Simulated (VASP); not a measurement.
# Cr3B4: convergence with the k-mesh and smearing, part 4 of 5

A convergence test on Cr3B4: the k-mesh and smearing. The series runs use PBEsol. The start is a cell from a database of measured crystal structures.

VASP 6.6.1; PBEsol, spin-polarised from a ferromagnetic start; plane waves and PAW (Cr_pv, B).

So far. Step 15 (Smearing: ISMEAR = 0, SIGMA = 0.5): Against the run before the energy at zero width moves by +0.15 meV an atom and the pressure by +1.16 GPa, after 22 cycles in 44 s. The entropy term T·S comes to 92.21 meV an atom in size.

### Step 16. Smearing: ISMEAR = 2, SIGMA = 0.01

Contents of INCAR:

```
SYSTEM = Cr3B4
PREC = Accurate
ENCUT = 420
EDIFF = 1E-06
NELM = 100
ISMEAR = 2
SIGMA = 0.01
LREAL = .FALSE.
ALGO = Normal
GGA = PS
NBANDS = 40
ISPIN = 2
MAGMOM = 3 3 3 0 0 0 0
LASPH = .TRUE.
LMAXMIX = 4
LORBIT = 11
LWAVE = .FALSE.
LCHARG = .FALSE.
KPAR = 8
ISIF = 2
```

Contents of POSCAR:

```
Cr3B4
1.0
   -2.9520000000      0.0000000000      0.0000000000
    0.0000000000      2.9860000000      0.0000000000
    1.4760000000     -1.4930000000     -6.5100000000
Cr B
3 4
Direct
    0.8139000000      0.8139000000      0.6278000000
    0.1861000000      0.1861000000      0.3722000000
    0.5000000000      0.0000000000      0.0000000000
    0.6393000000      0.6393000000      0.2786000000
    0.3607000000      0.3607000000      0.7214000000
    0.0649000000      0.5649000000      0.1298000000
    0.9351000000      0.4351000000      0.8702000000
```

Contents of KPOINTS:

```
Automatic mesh
0
Gamma
9 9 9
0 0 0
```

PAW data sets: Cr_pv and B (PBE family, release 64).

Command:

```sh
$ mpirun -np 8 vasp_std
```

Output:

```text
[... set-up lines as in an earlier step ...]
 entering main loop
       N       E                     dE             d eps       ncg     rms          rms(c)
DAV:   1     0.473936839526E+03    0.47394E+03   -0.22053E+04 20272   0.118E+03
DAV:   2    -0.461154609271E+02   -0.52005E+03   -0.49122E+03 20304   0.395E+02
DAV:   3    -0.741824789855E+02   -0.28067E+02   -0.27273E+02 23136   0.102E+02
DAV:   4    -0.746880846187E+02   -0.50561E+00   -0.50353E+00 23456   0.129E+01
[...]
DAV:  15    -0.622954207319E+02   -0.10969E-04   -0.16802E-05 24736   0.281E-02    0.187E-02
DAV:  16    -0.622954231460E+02   -0.24141E-05   -0.62315E-06 22696   0.169E-02    0.743E-03
DAV:  17    -0.622954234790E+02   -0.33300E-06   -0.10369E-06 14432   0.731E-03
   1 F= -.62295423E+02 E0= -.62295425E+02  d E =0.595860E-05  mag=     0.3663
```

Elapsed: 33 s, on 8 MPI ranks of Intel Xeon 6975P-C (Granite Rapids), shared host; peak memory 3.1 GiB; 3.5 min of CPU time.

Parts of OUTCAR (step 16):

```text
  Total       -4.9728537     -7.3012637     -4.0011271      0.0000000      0.0000000      0.0000000
  in kB     -138.8446414   -203.8550499   -111.7135323      0.0000000      0.0000000      0.0000000
  external PRESSURE =    -151.4710746 kB  Pullay stress =       0.0000000 kB

 POSITION                                       TOTAL-FORCE (eV/Angst)
 -----------------------------------------------------------------------------------
     -1.47600      1.49300     -4.08698         0.000000      0.000000     -0.257169
     -0.00000      0.00000     -2.42302         0.000000     -0.000000      0.257169
     -1.47600      0.00000      0.00000         0.000000      0.000000     -0.000000
     -1.47600      1.49300     -1.81369         0.000000      0.000000     -0.184886
      0.00000      0.00000     -4.69631        -0.000000     -0.000000      0.184886
      0.00000      1.49300     -0.84500         0.000000     -0.000000     -0.723906
     -1.47600      0.00000     -5.66500         0.000000     -0.000000      0.723906
 -----------------------------------------------------------------------------------
    total drift:                                0.000000      0.000000     -0.000000

  FREE ENERGIE OF THE ION-ELECTRON SYSTEM (eV)
  ---------------------------------------------------
  free  energy   TOTEN  =       -62.2954234790 eV

  energy  without entropy=      -62.2954294376  energy(sigma->0) =      -62.29542497

 magnetization (x)
# of ion       s       p       d       tot
------------------------------------------
    1        0.000   0.000   0.131   0.132
    2        0.000   0.000   0.131   0.132
    3        0.000   0.000   0.109   0.109
    4       -0.001  -0.004   0.000  -0.005
    5       -0.001  -0.004   0.000  -0.005
    6       -0.001  -0.002   0.000  -0.003
    7       -0.001  -0.002   0.000  -0.003
--------------------------------------------------
tot         -0.003  -0.011   0.371   0.358

[... 2 parts as in an earlier step ...]

[... 1 further part left out ...]
[key lines of the parts left out:]
E-fermi :  10.5553
```

Against the first of the series the energy at zero width stays within 0.01 meV an atom and the pressure within 0.01 GPa, after 17 cycles in 33 s. The entropy term T·S comes to 0.00 meV an atom in size.

### Step 17. Smearing: ISMEAR = 2, SIGMA = 0.05

Edit INCAR of step 16 so:

```diff
@@ -6,3 +6,3 @@
 ISMEAR = 2
-SIGMA = 0.01
+SIGMA = 0.05
 LREAL = .FALSE.
```

POSCAR is that of step 16.

KPOINTS is that of step 16.

Command:

```sh
$ mpirun -np 8 vasp_std
```

Output:

```text
[... set-up lines as in an earlier step ...]
 entering main loop
       N       E                     dE             d eps       ncg     rms          rms(c)
DAV:   1     0.473936751471E+03    0.47394E+03   -0.22053E+04 20272   0.118E+03
DAV:   2    -0.461155331294E+02   -0.52005E+03   -0.49122E+03 20304   0.395E+02
DAV:   3    -0.741824441015E+02   -0.28067E+02   -0.27272E+02 23136   0.102E+02
DAV:   4    -0.746881270997E+02   -0.50568E+00   -0.50360E+00 23456   0.129E+01
[...]
DAV:  17    -0.622953588269E+02   -0.26554E-05   -0.50121E-06 20992   0.147E-02    0.791E-03
DAV:  18    -0.622953600462E+02   -0.12194E-05   -0.23302E-06 14752   0.110E-02    0.467E-03
DAV:  19    -0.622953604297E+02   -0.38349E-06   -0.11128E-06 13144   0.639E-03
   1 F= -.62295360E+02 E0= -.62295368E+02  d E =0.311276E-04  mag=     0.3185
```

Elapsed: 37 s, on 8 MPI ranks; peak memory 3.1 GiB.

Parts of OUTCAR (step 17):

```text
  Total       -4.9704947     -7.3150747     -4.0271544     -0.0000000      0.0000000      0.0000000
  in kB     -138.7787762   -204.2406600   -112.4402282     -0.0000000      0.0000000      0.0000000
  external PRESSURE =    -151.8198882 kB  Pullay stress =       0.0000000 kB

 POSITION                                       TOTAL-FORCE (eV/Angst)
 -----------------------------------------------------------------------------------
     -1.47600      1.49300     -4.08698         0.000000     -0.000000     -0.265479
     -0.00000      0.00000     -2.42302        -0.000000     -0.000000      0.265479
     -1.47600      0.00000      0.00000         0.000000      0.000000      0.000000
     -1.47600      1.49300     -1.81369         0.000000     -0.000000     -0.182083
      0.00000      0.00000     -4.69631         0.000000      0.000000      0.182083
      0.00000      1.49300     -0.84500         0.000000     -0.000000     -0.729105
     -1.47600      0.00000     -5.66500         0.000000     -0.000000      0.729105
 -----------------------------------------------------------------------------------
    total drift:                                0.000000      0.000000     -0.000000

  FREE ENERGIE OF THE ION-ELECTRON SYSTEM (eV)
  ---------------------------------------------------
  free  energy   TOTEN  =       -62.2953604297 eV

  energy  without entropy=      -62.2953915574  energy(sigma->0) =      -62.29536821

 magnetization (x)
# of ion       s       p       d       tot
------------------------------------------
    1        0.000   0.000   0.113   0.113
    2        0.000   0.000   0.113   0.113
    3        0.000   0.000   0.098   0.098
    4       -0.001  -0.003   0.000  -0.004
    5       -0.001  -0.003   0.000  -0.004
    6       -0.001  -0.002   0.000  -0.002
    7       -0.001  -0.002   0.000  -0.002
--------------------------------------------------
tot         -0.002  -0.009   0.323   0.311

[... 2 parts as in an earlier step ...]

[... 1 further part left out ...]
[key lines of the parts left out:]
E-fermi :  10.5538
```

Against the run before the energy at zero width moves by +0.01 meV an atom and the pressure by -0.03 GPa, after 19 cycles in 37 s. The entropy term T·S comes to 0.00 meV an atom in size.

### Step 18. Smearing: ISMEAR = 2, SIGMA = 0.1

Edit INCAR of step 17 so:

```diff
@@ -6,3 +6,3 @@
 ISMEAR = 2
-SIGMA = 0.05
+SIGMA = 0.1
 LREAL = .FALSE.
```

POSCAR is that of step 17.

KPOINTS is that of step 17.

Command:

```sh
$ mpirun -np 8 vasp_std
```

Output:

```text
[... set-up lines as in an earlier step ...]
 entering main loop
       N       E                     dE             d eps       ncg     rms          rms(c)
DAV:   1     0.473936357297E+03    0.47394E+03   -0.22053E+04 20272   0.118E+03
DAV:   2    -0.461158377205E+02   -0.52005E+03   -0.49122E+03 20304   0.395E+02
DAV:   3    -0.741821381191E+02   -0.28066E+02   -0.27271E+02 23136   0.102E+02
DAV:   4    -0.746879584091E+02   -0.50582E+00   -0.50376E+00 23456   0.129E+01
[...]
DAV:  18    -0.622952724711E+02   -0.39165E-05   -0.50360E-06 21536   0.149E-02    0.823E-03
DAV:  19    -0.622952743729E+02   -0.19019E-05   -0.32393E-06 19376   0.125E-02    0.412E-03
DAV:  20    -0.622952750242E+02   -0.65127E-06   -0.12059E-06 12920   0.670E-03
   1 F= -.62295275E+02 E0= -.62295231E+02  d E =-.175009E-03  mag=     0.2581
```

Run time: 39 s. Hardware: 8 MPI ranks; peak memory 3.1 GiB.

OUTCAR, selected parts (step 18):

```text
  Total       -4.9502475     -7.3262929     -4.0319261      0.0000000      0.0000000      0.0000000
  in kB     -138.2134631   -204.5538770   -112.5734574      0.0000000      0.0000000      0.0000000
  external PRESSURE =    -151.7802659 kB  Pullay stress =       0.0000000 kB

 POSITION                                       TOTAL-FORCE (eV/Angst)
 -----------------------------------------------------------------------------------
     -1.47600      1.49300     -4.08698        -0.000000     -0.000000     -0.269426
     -0.00000      0.00000     -2.42302         0.000000      0.000000      0.269426
     -1.47600      0.00000      0.00000         0.000000      0.000000      0.000000
     -1.47600      1.49300     -1.81369         0.000000     -0.000000     -0.177850
      0.00000      0.00000     -4.69631        -0.000000      0.000000      0.177850
      0.00000      1.49300     -0.84500        -0.000000      0.000000     -0.732958
     -1.47600      0.00000     -5.66500         0.000000      0.000000      0.732958
 -----------------------------------------------------------------------------------
    total drift:                                0.000000      0.000000     -0.000000

  FREE ENERGIE OF THE ION-ELECTRON SYSTEM (eV)
  ---------------------------------------------------
  free  energy   TOTEN  =       -62.2952750242 eV

  energy  without entropy=      -62.2951000148  energy(sigma->0) =      -62.29523127

 magnetization (x)
# of ion       s       p       d       tot
------------------------------------------
    1        0.000   0.000   0.093   0.094
    2        0.000   0.000   0.093   0.094
    3        0.000   0.000   0.076   0.077
    4       -0.001  -0.003   0.000  -0.004
    5       -0.001  -0.003   0.000  -0.004
    6       -0.001  -0.001   0.000  -0.002
    7       -0.001  -0.001   0.000  -0.002
--------------------------------------------------
tot         -0.002  -0.008   0.263   0.253

[... 2 parts as in an earlier step ...]

[... 1 further part left out ...]
[key lines of the parts left out:]
E-fermi :  10.5500
```

Against the run before the energy at zero width moves by +0.02 meV an atom while the pressure stays within 0.01 GPa, after 20 cycles in 39 s. The entropy term T·S comes to 0.03 meV an atom in size.

### Step 19. Smearing: ISMEAR = 2, SIGMA = 0.2

Edit INCAR of step 18 so:

```diff
@@ -6,3 +6,3 @@
 ISMEAR = 2
-SIGMA = 0.1
+SIGMA = 0.2
 LREAL = .FALSE.
```

POSCAR is that of step 18.

KPOINTS is that of step 18.

Command:

```sh
$ mpirun -np 8 vasp_std
```

Output:

```text
[... set-up lines as in an earlier step ...]
 entering main loop
       N       E                     dE             d eps       ncg     rms          rms(c)
DAV:   1     0.473936661511E+03    0.47394E+03   -0.22053E+04 20272   0.118E+03
DAV:   2    -0.461167558585E+02   -0.52005E+03   -0.49121E+03 20304   0.395E+02
DAV:   3    -0.741816346571E+02   -0.28065E+02   -0.27271E+02 23136   0.102E+02
DAV:   4    -0.746874414662E+02   -0.50581E+00   -0.50372E+00 23456   0.129E+01
[...]
DAV:  19    -0.622965384104E+02   -0.71788E-05   -0.11848E-05 23224   0.211E-02    0.661E-03
DAV:  20    -0.622965400094E+02   -0.15989E-05   -0.21317E-06 17112   0.893E-03    0.308E-03
DAV:  21    -0.622965402669E+02   -0.25755E-06   -0.52390E-07 11440   0.470E-03
   1 F= -.62296540E+02 E0= -.62296162E+02  d E =-.151277E-02  mag=    -0.0002
```

Elapsed: 39 s, on 8 MPI ranks; peak memory 3 GiB.

From OUTCAR (step 19):

```text
  Total       -4.9513449     -7.3803726     -4.0092000     -0.0000000      0.0000000      0.0000000
  in kB     -138.2441039   -206.0638107   -111.9389312     -0.0000000      0.0000000      0.0000000
  external PRESSURE =    -152.0822819 kB  Pullay stress =       0.0000000 kB

 POSITION                                       TOTAL-FORCE (eV/Angst)
 -----------------------------------------------------------------------------------
     -1.47600      1.49300     -4.08698         0.000000     -0.000000     -0.267773
     -0.00000      0.00000     -2.42302         0.000000      0.000000      0.267773
     -1.47600      0.00000      0.00000         0.000000      0.000000      0.000000
     -1.47600      1.49300     -1.81369         0.000000      0.000000     -0.177746
      0.00000      0.00000     -4.69631        -0.000000      0.000000      0.177746
      0.00000      1.49300     -0.84500        -0.000000      0.000000     -0.734367
     -1.47600      0.00000     -5.66500         0.000000      0.000000      0.734367
 -----------------------------------------------------------------------------------
    total drift:                                0.000000      0.000000     -0.000000

  FREE ENERGIE OF THE ION-ELECTRON SYSTEM (eV)
  ---------------------------------------------------
  free  energy   TOTEN  =       -62.2965402669 eV

  energy  without entropy=      -62.2950274946  energy(sigma->0) =      -62.29616207

 magnetization (x)
# of ion       s       p       d       tot
------------------------------------------
    1       -0.000  -0.000   0.000   0.000
    2       -0.000  -0.000   0.000   0.000
    3        0.000   0.000   0.000   0.000
    4       -0.000  -0.000   0.000  -0.000
    5       -0.000  -0.000   0.000  -0.000
    6       -0.000  -0.000   0.000  -0.000
    7       -0.000  -0.000   0.000  -0.000
--------------------------------------------------
tot         -0.000  -0.000   0.001   0.001

[... 2 parts as in an earlier step ...]

[... 1 further part left out ...]
[key lines of the parts left out:]
E-fermi :  10.5538
```

Against the run before the energy at zero width moves by -0.13 meV an atom and the pressure by -0.03 GPa, after 21 cycles in 39 s. The entropy term T·S comes to 0.22 meV an atom in size.

### Step 20. Smearing: ISMEAR = 2, SIGMA = 0.5

Edit INCAR of step 19 so:

```diff
@@ -6,3 +6,3 @@
 ISMEAR = 2
-SIGMA = 0.2
+SIGMA = 0.5
 LREAL = .FALSE.
```

POSCAR is that of step 19.

KPOINTS is that of step 19.

Command:

```sh
$ mpirun -np 8 vasp_std
```

Output:

```text
[... set-up lines as in an earlier step ...]
 entering main loop
       N       E                     dE             d eps       ncg     rms          rms(c)
DAV:   1     0.473940208888E+03    0.47394E+03   -0.22053E+04 20272   0.118E+03
DAV:   2    -0.461196235406E+02   -0.52006E+03   -0.49123E+03 20304   0.395E+02
DAV:   3    -0.741813405434E+02   -0.28062E+02   -0.27265E+02 23136   0.102E+02
DAV:   4    -0.746875294166E+02   -0.50619E+00   -0.50407E+00 23456   0.129E+01
[...]
DAV:  20    -0.622928574863E+02   -0.13073E-04   -0.46755E-05 25752   0.499E-02    0.105E-02
DAV:  21    -0.622928618679E+02   -0.43816E-05   -0.21004E-05 26376   0.292E-02    0.554E-03
DAV:  22    -0.622928628573E+02   -0.98943E-06   -0.63964E-06 21112   0.150E-02
   1 F= -.62292863E+02 E0= -.62297383E+02  d E =0.180801E-01  mag=     0.0000
```

Wall time 42 s (8 MPI ranks); peak memory 3.1 GiB; 4.6 min of CPU time.

OUTCAR, selected parts (step 20):

```text
  Total       -4.9685182     -7.4048929     -4.0420335     -0.0000000      0.0000000      0.0000000
  in kB     -138.7235912   -206.7484302   -112.8556601     -0.0000000      0.0000000      0.0000000
  external PRESSURE =    -152.7758938 kB  Pullay stress =       0.0000000 kB

 POSITION                                       TOTAL-FORCE (eV/Angst)
 -----------------------------------------------------------------------------------
     -1.47600      1.49300     -4.08698         0.000000      0.000000     -0.288129
     -0.00000      0.00000     -2.42302        -0.000000      0.000000      0.288129
     -1.47600      0.00000      0.00000         0.000000      0.000000     -0.000000
     -1.47600      1.49300     -1.81369        -0.000000      0.000000     -0.184315
      0.00000      0.00000     -4.69631         0.000000     -0.000000      0.184315
      0.00000      1.49300     -0.84500         0.000000      0.000000     -0.734218
     -1.47600      0.00000     -5.66500        -0.000000      0.000000      0.734218
 -----------------------------------------------------------------------------------
    total drift:                                0.000000     -0.000000     -0.000000

  FREE ENERGIE OF THE ION-ELECTRON SYSTEM (eV)
  ---------------------------------------------------
  free  energy   TOTEN  =       -62.2928628573 eV

  energy  without entropy=      -62.3109429546  energy(sigma->0) =      -62.29738288

 magnetization (x)
# of ion       s       p       d       tot
------------------------------------------
    1       -0.000  -0.000  -0.000  -0.000
    2       -0.000  -0.000  -0.000  -0.000
    3        0.000   0.000   0.001   0.001
    4        0.000  -0.000   0.000  -0.000
    5        0.000  -0.000   0.000  -0.000
    6        0.000  -0.000   0.000  -0.000
    7        0.000  -0.000   0.000  -0.000
--------------------------------------------------
tot          0.000  -0.000   0.000   0.000

[... 2 parts as in an earlier step ...]

[... 1 further part left out ...]
[key lines of the parts left out:]
E-fermi :  10.5524
```

Against the run before the energy at zero width moves by -0.17 meV an atom and the pressure by -0.07 GPa, after 22 cycles in 42 s. The entropy term T·S comes to 2.58 meV an atom in size.

(Part 4 of 5 ends here.)

[Lines on the potential files, build, host, timing and source positions are cut from VASP's logs without a mark.]

[Logs are printed without paths, hosts, clocks, repeated set-up lines and the standing remarks that a program may print on its own settings, such as how far it seeks lower states.]

[Hosts, paths, dates, database ids (printed as entryN), source tags and the programs' standing remarks are cut or masked in the printed files.]

[A measured line is paired with the nearest computed mode of its activity, which favours agreement.]

[In band tables of VASP the shares of atoms and orbitals are scaled to a sum of 1 inside the atoms' spheres.]
